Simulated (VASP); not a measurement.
H3BrO:

```xyz
5
Lattice="3.4864 -2.4762 0.0000 3.4864 2.4762 0.0000 -1.7143 0.0000 4.0846" Properties=species:S:1:pos:R:3 pbc="T T T"
H     1.5886    0.0000    1.4396
H     2.1484   -0.8289    2.7777
H     2.1484    0.8289    2.7777
Br   -1.5827    0.0000    4.0383
O     2.2898    0.0000    2.1905
```

The cell comes from a database or a generator and needn't be the stable form of this composition.

```yaml
Program: VASP 6.6.1
Task: relaxation of cell and atoms
Functional: PBE
Potentials_or_basis: VASP PAW PBE potentials, release 64 (H, Br, O)
Cutoff: 600 eV
k_mesh: 6 × 6 × 6
Occupations: gaussian, width 0.02 eV
Spin: no spin polarisation
```

At the start: pressure 0.5 GPa; volume 14.11 Å³/atom.

Where does the relaxation end?

Over 41 steps the energy falls by 4.6 meV/atom and the volume is 15.67 Å³/atom (+11.1 %); space group R3m (No. 160, to 0.05 Å).

The path:
| step | energy change (eV) | largest force (eV/Å) | pressure (GPa) | volume (Å³) |
| --- | --- | --- | --- | --- |
| 1 | 0.0000 | 0.1326 | 0.45 | 70.53 |
| 3 | -0.0024 | 0.2322 | -0.07 | 71.00 |
| 5 | -0.0050 | 0.1447 | -0.01 | 71.43 |
| 7 | -0.0061 | 0.1341 | 0.23 | 71.61 |
| 9 | -0.0103 | 0.1194 | 0.25 | 72.48 |
| 11 | -0.0157 | 0.1860 | 0.39 | 76.32 |
| 13 | -0.0167 | 0.1224 | 0.12 | 76.91 |
| 15 | -0.0183 | 0.2101 | -0.10 | 77.46 |
| 17 | -0.0197 | 0.0707 | -0.09 | 77.73 |
| 19 | -0.0201 | 0.0729 | -0.06 | 77.96 |
| 21 | -0.0204 | 0.0469 | -0.01 | 78.10 |
| 23 | -0.0208 | 0.0235 | -0.10 | 78.20 |
| 25 | -0.0208 | 0.0405 | -0.14 | 78.24 |
| 27 | -0.0211 | 0.0613 | 0.07 | 78.13 |
| 29 | -0.0216 | 0.0597 | 0.05 | 78.10 |
| 31 | -0.0217 | 0.0823 | 0.04 | 78.08 |
| 33 | -0.0220 | 0.1155 | 0.05 | 78.10 |
| 35 | -0.0225 | 0.0794 | 0.06 | 78.17 |
| 37 | -0.0226 | 0.0690 | 0.07 | 78.20 |
| 39 | -0.0227 | 0.0312 | 0.05 | 78.23 |
| 41 | -0.0228 | 0.0182 | 0.02 | 78.35 |

Final structure:
```
H Br O
1.0
     3.89545   -2.49882   -0.17419
     3.89545    2.49882   -0.17419
    -2.11195    0.00000    4.11916
H Br O
3 1 1
Cartesian
  1.6854 0.0000 1.3277
  2.2849 -0.8372 2.6536
  2.2849 0.8372 2.6536
  -1.9281 0.0000 4.0269
  2.4029 0.0000 2.0672
```

Cost: the PBE cell relaxation behind this (5 atoms in its input) took 12 min of wall time on one MPI rank of AMD EPYC 9R45 (Zen 5). The command was `mpirun -np 1 vasp_std > vasp.out`. The host was shared, so the time is rough.
